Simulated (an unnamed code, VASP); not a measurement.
# Cross-check of Ti3Zn2O8 (P4_332) between VASP and the unnamed code

Wanted: the spread between two codes on one cell, functional and k mesh. Of the first pair: The structure shown is the start of the unnamed-code relaxation below; VASP solves that cell, so the two are compared at the walk's first step.

Calculated with the unnamed code; plane waves, with VASP 6.6.1 beside it; r2SCAN.

### Step 1. Set-up

The cell holds 52 atoms: 12 Ti, 8 Zn and 32 O. Cell: a = 8.388 Å, b = 8.388 Å, c = 8.388 Å, α = 90.0°, β = 90.0°, γ = 90.0°.

### Step 2. The unnamed code: relaxation, r2SCAN

The unnamed code runs on its default PAW (the set named soft_2) files.

The two programs are compared at the cell with which this relaxation starts, whose forces are those of its first step.

Contents of input.yaml:

```yaml
crystal:
  lattice:
    - [8.3875739, 0.0, 0.0]
    - [0.0, 8.3875739, 0.0]
    - [0.0, 0.0, 8.3875739]
  atoms:
    - { symbol: Ti, position: [0.625, 0.13604442, 0.11395558] }
    - { symbol: Ti, position: [0.61395558, 0.875, 0.86395558] }
    - { symbol: Ti, position: [0.63604442, 0.38604442, 0.375] }
    - { symbol: Ti, position: [0.36395558, 0.88604442, 0.125] }
    - { symbol: Ti, position: [0.88604442, 0.125, 0.36395558] }
    - { symbol: Ti, position: [0.11395558, 0.625, 0.13604442] }
    - { symbol: Ti, position: [0.38604442, 0.375, 0.63604442] }
    - { symbol: Ti, position: [0.86395558, 0.61395558, 0.875] }
    - { symbol: Ti, position: [0.13604442, 0.11395558, 0.625] }
    - { symbol: Ti, position: [0.375, 0.63604442, 0.38604442] }
    - { symbol: Ti, position: [0.875, 0.86395558, 0.61395558] }
    - { symbol: Ti, position: [0.125, 0.36395558, 0.88604442] }
    - { symbol: Zn, position: [0.25521417, 0.25521417, 0.25521417] }
    - { symbol: Zn, position: [0.00521417, 0.49478583, 0.50521417] }
    - { symbol: Zn, position: [0.49478583, 0.50521417, 0.00521417] }
    - { symbol: Zn, position: [0.50521417, 0.00521417, 0.49478583] }
    - { symbol: Zn, position: [0.75521417, 0.24478583, 0.74478583] }
    - { symbol: Zn, position: [0.24478583, 0.74478583, 0.75521417] }
    - { symbol: Zn, position: [0.74478583, 0.75521417, 0.24478583] }
    - { symbol: Zn, position: [0.99478583, 0.99478583, 0.99478583] }
    - { symbol: O, position: [0.11012423, 0.14346439, 0.8586268] }
    - { symbol: O, position: [0.61012423, 0.35653561, 0.1413732] }
    - { symbol: O, position: [0.14346439, 0.8586268, 0.11012423] }
    - { symbol: O, position: [0.85653561, 0.3586268, 0.38987577] }
    - { symbol: O, position: [0.8586268, 0.11012423, 0.14346439] }
    - { symbol: O, position: [0.6413732, 0.88987577, 0.64346439] }
    - { symbol: O, position: [0.36012423, 0.6086268, 0.60653561] }
    - { symbol: O, position: [0.86012423, 0.8913732, 0.39346439] }
    - { symbol: O, position: [0.63987577, 0.1086268, 0.89346439] }
    - { symbol: O, position: [0.8913732, 0.39346439, 0.86012423] }
    - { symbol: O, position: [0.89346439, 0.63987577, 0.1086268] }
    - { symbol: O, position: [0.39346439, 0.86012423, 0.8913732] }
    - { symbol: O, position: [0.6086268, 0.60653561, 0.36012423] }
    - { symbol: O, position: [0.60653561, 0.36012423, 0.6086268] }
    - { symbol: O, position: [0.1086268, 0.89346439, 0.63987577] }
    - { symbol: O, position: [0.3913732, 0.10653561, 0.13987577] }
    - { symbol: O, position: [0.10653561, 0.13987577, 0.3913732] }
    - { symbol: O, position: [0.1413732, 0.61012423, 0.35653561] }
    - { symbol: O, position: [0.3586268, 0.38987577, 0.85653561] }
    - { symbol: O, position: [0.64346439, 0.6413732, 0.88987577] }
    - { symbol: O, position: [0.39088306, 0.39088306, 0.39088306] }
    - { symbol: O, position: [0.14088306, 0.35911694, 0.64088306] }
    - { symbol: O, position: [0.64088306, 0.14088306, 0.35911694] }
    - { symbol: O, position: [0.35911694, 0.64088306, 0.14088306] }
    - { symbol: O, position: [0.10911694, 0.60911694, 0.89088306] }
    - { symbol: O, position: [0.89088306, 0.10911694, 0.60911694] }
    - { symbol: O, position: [0.60911694, 0.89088306, 0.10911694] }
    - { symbol: O, position: [0.85911694, 0.85911694, 0.85911694] }
    - { symbol: O, position: [0.13987577, 0.3913732, 0.10653561] }
    - { symbol: O, position: [0.88987577, 0.64346439, 0.6413732] }
    - { symbol: O, position: [0.38987577, 0.85653561, 0.3586268] }
    - { symbol: O, position: [0.35653561, 0.1413732, 0.61012423] }
basis:
  ecutwfc: 500
  xc_grid: 2
hamiltonian:
  xc: r2scan
kpoints:
  mp_grid: { grid: [3, 3, 3] }
scf:
  occupations: { method: fermi_dirac, width: 0.01 }
  max_iter: 150
output:
  forces: true
  stress: true
relax:
  f_tol: 0.01
  max_steps: 60
  cell: {}
checkpoint:
  write: "../r2scan.run"
  compress: false
  write_wavefunctions: false
  write_every: 100000
```

The run is started by

```console
$ dft run input.yaml --threads 4 --pin off --max-ram 6594MiB --backend cpu --events-out ev --progress --plain --runs-dir out
```

Numbers of over 12 decimals in the logs are rounded to 6 here.

What it wrote:

```text
Engine: dft, x86_64-unknown-linux-gnu
Pseudopotentials: kind: paw
Pseudopotential: Ti, paw, valence charge 12, recommended cutoff 500 eV (meta_gga), Ti.paw
Pseudopotential: Zn, paw, valence charge 12, recommended cutoff 500 eV (meta_gga), Zn.paw
Pseudopotential: O, paw, valence charge 6, recommended cutoff 500 eV (meta_gga), O.paw
Functional definition: r2SCAN
  parameter k0 = 0.174
  parameter k1 = 0.065
  parameter a1 = 4.9479
  exchange = r2scan_x(k0 = k0, k1 = k1, a1 = a1)
  correlation = r2scan_c
Crystal: 52 atoms, lattice volume = 590.078 Å³
Basis set: ecut = 500 eV, 14939 PW (Γ), exchange–correlation on 128×128×128 points (8 copies of the dense FFT grid, shifted against one another)
Bands: 268, of which v1, the nominal top of the filled ones, is band 216 counted from 1 (215 counted from 0)
Symmetry: 24 space group operations
Space group: P4332 (ITA 212), of the structure as read, at distance tolerance 8.4e-5 Å
k-points: 4 of 27
Non-local potential: Ti, projectors of the file, l = 0: 3, l = 1: 2, l = 2: 3, l = 3: 1
Non-local potential: Zn, projectors of the file, l = 0: 2, l = 1: 2, l = 2: 3, l = 3: 1
Non-local potential: O, projectors of the file, l = 0: 2, l = 1: 2, l = 2: 1
PAW form: soft (Blöchl's): semilocal exchange-correlation on the pseudo side does not see the compensation charge
PAW frozen core: Ti, regenerated for the run's functional (the file was generated under x = pbe(κ = 0.804, μ = 0.219515), c = pbe(β = 0.066725))
PAW frozen core: Zn, regenerated for the run's functional (the file was generated under x = pbe(κ = 0.804, μ = 0.219515), c = pbe(β = 0.066725))
PAW frozen core: O, regenerated for the run's functional (the file was generated under x = pbe(κ = 0.804, μ = 0.219515), c = pbe(β = 0.066725))
PAW one-centre angular grid: Ti, 590 points (default); XC on 160 Gauss nodes
PAW one-centre angular grid: Zn, 590 points (default); XC on 261 of its mesh's 2673 points in the sphere
PAW one-centre angular grid: O, 302 points (default); XC on 160 Gauss nodes
Initial density: superposition of atomic densities (neutral atoms: chi_scale 0, normalization atom), corrected by the library's trained network
Initial wavefunctions: pseudopotential atomic-orbital guess
Functional: x = r2scan, c = r2scan; τ floored in thin density (d = 2e-4 eV/Å³)
SCF iter   1: F=—  HF=-74915.950498 eV  |F-HF|=—  |Δ(HF+E_count)|=         —  Δρ=2.46e-2  dr2=4.15e0  dr2_τ=2.75e0  ethr=1.77e-3  ⟨swp⟩=6.0  Hψ=4066  notcnv=0  defer=98
preconditioner: auto → Resta (q_TF=auto, 2.590 Å⁻¹)  ε∞=7.5  [insulator: Δε(μ)=3.502 eV  Ē_g=11.002 eV  σ=0.010 eV  W_gap=1.00  n_scr=170 (ndim 8)  ℏωp=28.0 eV  f_vac=0.069  D(μ)=0.00/eV (n_scr^D=0)  ε∞_Penn≈7.5]
SCF iter   2: F=—  HF=-74916.222294 eV  |F-HF|=—  |Δ(HF+E_count)|=   2.72e-1  Δρ=9.75e-3  dr2=2.69e-1  dr2_τ=1.65e-1  ethr=9.60e-4  ⟨swp⟩=4.0  Hψ=2131  notcnv=0  defer=185
SCF iter   3: F=—  HF=-74916.190249 eV  |F-HF|=—  |Δ(HF+E_count)|=   3.20e-2  Δρ=4.08e-3  dr2=5.40e-2  dr2_τ=4.08e-3  ethr=6.22e-5  ⟨swp⟩=3.0  Hψ=1595  notcnv=0  defer=113
automatic band count: iteration 3 solves 250 bands in place of 268: the levels show a gap, and the empty bands left out lie too high to hold charge; the band table lists the bands solved (type scf.n_extra_bands for more)
SCF iter   4: F=—  HF=-74916.190686 eV  |F-HF|=—  |Δ(HF+E_count)|=   4.38e-4  Δρ=1.11e-3  dr2=4.39e-3  dr2_τ=8.53e-4  ethr=1.25e-5  ⟨swp⟩=2.8  Hψ=1324  notcnv=0  defer=113
SCF iter   5: F=—  HF=-74916.190756 eV  |F-HF|=—  |Δ(HF+E_count)|=   6.93e-5  Δρ=3.14e-4  dr2=6.62e-4  dr2_τ=5.82e-5  ethr=1.02e-6  ⟨swp⟩=2.0  Hψ=1453  notcnv=0  defer=113
SCF iter   6: F=—  HF=-74916.190781 eV  |F-HF|=—  |Δ(HF+E_count)|=   2.55e-5  Δρ=1.76e-4  dr2=2.62e-4  dr2_τ=1.32e-5  ethr=1.53e-7  ⟨swp⟩=2.0  Hψ=1453  notcnv=0  defer=113
SCF iter   7: F=—  HF=-74916.190728 eV  |F-HF|=—  |Δ(HF+E_count)|=   5.36e-5  Δρ=7.28e-5  dr2=3.62e-5  dr2_τ=1.98e-6  ethr=6.06e-8  ⟨swp⟩=2.0  Hψ=1431  notcnv=0  defer=113
SCF iter   8: F=—  HF=-74916.192126 eV  |F-HF|=—  |Δ(HF+E_count)|=   1.40e-3  Δρ=3.37e-5  dr2=1.07e-5  dr2_τ=6.95e-7  ethr=8.38e-9  ⟨swp⟩=2.0  Hψ=1669  notcnv=0  defer=113
SCF iter   9: F=—  HF=-74916.192128 eV  |F-HF|=—  |Δ(HF+E_count)|=   2.06e-6  Δρ=1.33e-5  dr2=1.61e-6  dr2_τ=4.85e-8  ethr=2.47e-9  ⟨swp⟩=2.0  Hψ=1452  notcnv=0  defer=113
SCF iter  10: F=-74916.192128 eV  HF=-74916.192128 eV  |F-HF|=4.31e-8  |Δ(HF+E_count)|=   3.19e-7  Δρ=3.45e-6  dr2=6.93e-8  dr2_τ=6.60e-9  ethr=2.31e-11  ⟨swp⟩=3.0  Hψ=4075  notcnv=0
SCF 1 converged in 10 iterations: F = -74916.192128 eV  dr2 = 6.93e-8
  greatest PAW one-centre occupation: 1.000 electrons in one spin orbital (limit 2), on the Ti atom at site 6 (counted from 0), in its partial waves of l = 1
[...]
SCF converged after 5 iterations
Free energy (F): -74916.208289 eV
Harris-Foulkes:  -74916.208289 eV  (|F-HF|=7.28e-11)
Internal energy: -74916.208289 eV  (E = F + TS)
E sigma→0 (E₀):  -74916.208289 eV
Fermi energy:    8.521734 eV
--- Per-component energies (eV) ---
  E_band       = -2714.581388
  E_kinetic    = 9966.914504
  E_local      = -37505.506629  (includes V_loc(G=0)·N_el)
  E_nonlocal   = 6525.649679
  E_hartree    = 15002.004474
  E_xc         = -4467.892689
  E_vxc        = -5423.554949  (∫ρ·V_xc dr)
  E_paw        = -32605.655023  (= ΣΔE_a)
  E_vpaw       = -6633.650163  (= ΣTr[D̂ρ^β])
  E_aug_tail   = 0.033338  (compensation charges beyond the density's cutoff)
  E_vtau       = 351.523130  (kinetic-family band-sum trace: ∫τ·v_τ [+ j·A + Jᵃ·Aᵃ] dr)
  E_ewald      = -31826.231397
  E_core_change = -5.524545  (= ΣΔE_core)
  E_smearing   = -0.000000  (= −TS)
  E_closure    = 0.000000  (closes the sum)
  Σ components = -74916.208289   (vs F -74916.208289, Δ=0.00e0)
--- Forces (eV/Å), atoms counted from 1 ---
  atom   1  Ti    -0.00000000    -0.00011993     0.00011993
  atom   2  Ti     0.00011993     0.00000000     0.00011993
  atom   3  Ti    -0.00011993    -0.00011993    -0.00000000
  atom   4  Ti     0.00011993    -0.00011993     0.00000000
  atom   5  Ti    -0.00011993    -0.00000000     0.00011993
  atom   6  Ti     0.00011993    -0.00000000    -0.00011993
  atom   7  Ti    -0.00011993     0.00000000    -0.00011993
  atom   8  Ti     0.00011993     0.00011993    -0.00000000
  atom   9  Ti    -0.00011993     0.00011993     0.00000000
  atom  10  Ti     0.00000000    -0.00011993    -0.00011993
  atom  11  Ti     0.00000000     0.00011993     0.00011993
  atom  12  Ti    -0.00000000     0.00011993    -0.00011993
  atom  13  Zn     0.00009863     0.00009863     0.00009863
  atom  14  Zn     0.00009863    -0.00009863     0.00009863
  atom  15  Zn    -0.00009863     0.00009863     0.00009863
  atom  16  Zn     0.00009863     0.00009863    -0.00009863
  atom  17  Zn     0.00009863    -0.00009863    -0.00009863
  atom  18  Zn    -0.00009863    -0.00009863     0.00009863
  atom  19  Zn    -0.00009863     0.00009863    -0.00009863
  atom  20  Zn    -0.00009863    -0.00009863    -0.00009863
  atom  21  O      0.00120401     0.00041760    -0.00030996
  atom  22  O      0.00120401    -0.00041760     0.00030996
  atom  23  O      0.00041760    -0.00030996     0.00120401
  atom  24  O     -0.00041760    -0.00030996    -0.00120401
[...]
atom  45  O      0.00009982     0.00009982    -0.00009982
  atom  46  O     -0.00009982     0.00009982     0.00009982
  atom  47  O      0.00009982    -0.00009982     0.00009982
  atom  48  O      0.00009982     0.00009982     0.00009982
  atom  49  O     -0.00120401     0.00030996    -0.00041760
  atom  50  O     -0.00120401     0.00041760     0.00030996
  atom  51  O     -0.00120401    -0.00041760    -0.00030996
  atom  52  O     -0.00041760     0.00030996     0.00120401
  max |Σ_I F_I| component: 4.34e-18 eV/Å
--- Stress (GPa, compression-positive) ---
        0.016611      -0.000000       0.000000
       -0.000000       0.016611       0.000000
        0.000000       0.000000       0.016611
  P = ⅓ Tr σ = 0.0166 GPa (0.166 kbar)
--- Relaxed structure (5 steps of the walk, 5 accepted, 1 SCFs on fresh bases) ---
  F+E_penalty+E_count = -74916.20828865 eV   max|allowed force component| = 1.204e-3 eV/Å   (the final SCF, on the basis selected at the relaxed cell)
  cell:  # Å, volume = 587.5080 Å³
    - [8.375381, 0, 0]
    - [0, 8.375381, 0]
    - [0, 0, 8.375381]
  atoms:
    - { symbol: Ti, position: [0.625, 0.137088, 0.112912] }
    - { symbol: Ti, position: [0.612912, 0.875, 0.862912] }
    - { symbol: Ti, position: [0.637088, 0.387088, 0.375] }
    - { symbol: Ti, position: [0.362912, 0.887088, 0.125] }
    - { symbol: Ti, position: [0.887088, 0.125, 0.362912] }
    - { symbol: Ti, position: [0.112912, 0.625, 0.137088] }
    - { symbol: Ti, position: [0.387088, 0.375, 0.637088] }
    - { symbol: Ti, position: [0.862912, 0.612912, 0.875] }
    - { symbol: Ti, position: [0.137088, 0.112912, 0.625] }
    - { symbol: Ti, position: [0.375, 0.637088, 0.387088] }
    - { symbol: Ti, position: [0.875, 0.862912, 0.612912] }
    - { symbol: Ti, position: [0.125, 0.362912, 0.887088] }
    - { symbol: Zn, position: [0.256485, 0.256485, 0.256485] }
    - { symbol: Zn, position: [0.00648536, 0.493515, 0.506485] }
    - { symbol: Zn, position: [0.493515, 0.506485, 0.00648536] }
    - { symbol: Zn, position: [0.506485, 0.00648536, 0.493515] }
    - { symbol: Zn, position: [0.756485, 0.243515, 0.743515] }
    - { symbol: Zn, position: [0.243515, 0.743515, 0.756485] }
    - { symbol: Zn, position: [0.743515, 0.756485, 0.243515] }
    - { symbol: Zn, position: [0.993515, 0.993515, 0.993515] }
    - { symbol: O, position: [0.110205, 0.143002, 0.858818] }
    - { symbol: O, position: [0.610205, 0.356998, 0.141182] }
    - { symbol: O, position: [0.143002, 0.858818, 0.110205] }
    - { symbol: O, position: [0.856998, 0.358818, 0.389795] }
    - { symbol: O, position: [0.858818, 0.110205, 0.143002] }
    - { symbol: O, position: [0.641182, 0.889795, 0.643002] }
    - { symbol: O, position: [0.360205, 0.608818, 0.606998] }
    - { symbol: O, position: [0.860205, 0.891182, 0.393002] }
    - { symbol: O, position: [0.639795, 0.108818, 0.893002] }
    - { symbol: O, position: [0.891182, 0.393002, 0.860205] }
    - { symbol: O, position: [0.893002, 0.639795, 0.108818] }
    - { symbol: O, position: [0.393002, 0.860205, 0.891182] }
    - { symbol: O, position: [0.608818, 0.606998, 0.360205] }
    - { symbol: O, position: [0.606998, 0.360205, 0.608818] }
    - { symbol: O, position: [0.108818, 0.893002, 0.639795] }
    - { symbol: O, position: [0.391182, 0.106998, 0.139795] }
    - { symbol: O, position: [0.106998, 0.139795, 0.391182] }
    - { symbol: O, position: [0.141182, 0.610205, 0.356998] }
    - { symbol: O, position: [0.358818, 0.389795, 0.856998] }
    - { symbol: O, position: [0.643002, 0.641182, 0.889795] }
    - { symbol: O, position: [0.391601, 0.391601, 0.391601] }
    - { symbol: O, position: [0.141601, 0.358399, 0.641601] }
    - { symbol: O, position: [0.641601, 0.141601, 0.358399] }
    - { symbol: O, position: [0.358399, 0.641601, 0.141601] }
    - { symbol: O, position: [0.108399, 0.608399, 0.891601] }
    - { symbol: O, position: [0.891601, 0.108399, 0.608399] }
    - { symbol: O, position: [0.608399, 0.891601, 0.108399] }
    - { symbol: O, position: [0.858399, 0.858399, 0.858399] }
    - { symbol: O, position: [0.139795, 0.391182, 0.106998] }
    - { symbol: O, position: [0.889795, 0.643002, 0.641182] }
    - { symbol: O, position: [0.389795, 0.856998, 0.358818] }
    - { symbol: O, position: [0.356998, 0.141182, 0.610205] }
```

Wall time 94 s (4 threads of Intel Xeon 6975P-C (Granite Rapids), shared host); peak memory 3.7 GiB.

(Part 1 of 2 ends here.)

[Lines on the potential files, build, host, timing and source positions are cut from VASP's logs without a mark.]

[Logs are printed without paths, hosts, clocks, repeated set-up lines and the standing remarks that a program may print on its own settings, such as how far it seeks lower states.]

[Hosts, paths, dates, database ids (printed as entryN), source tags and the programs' standing remarks are cut or masked in the printed files.]

[VASP runs that did not converge can be left out without a line of their own.]
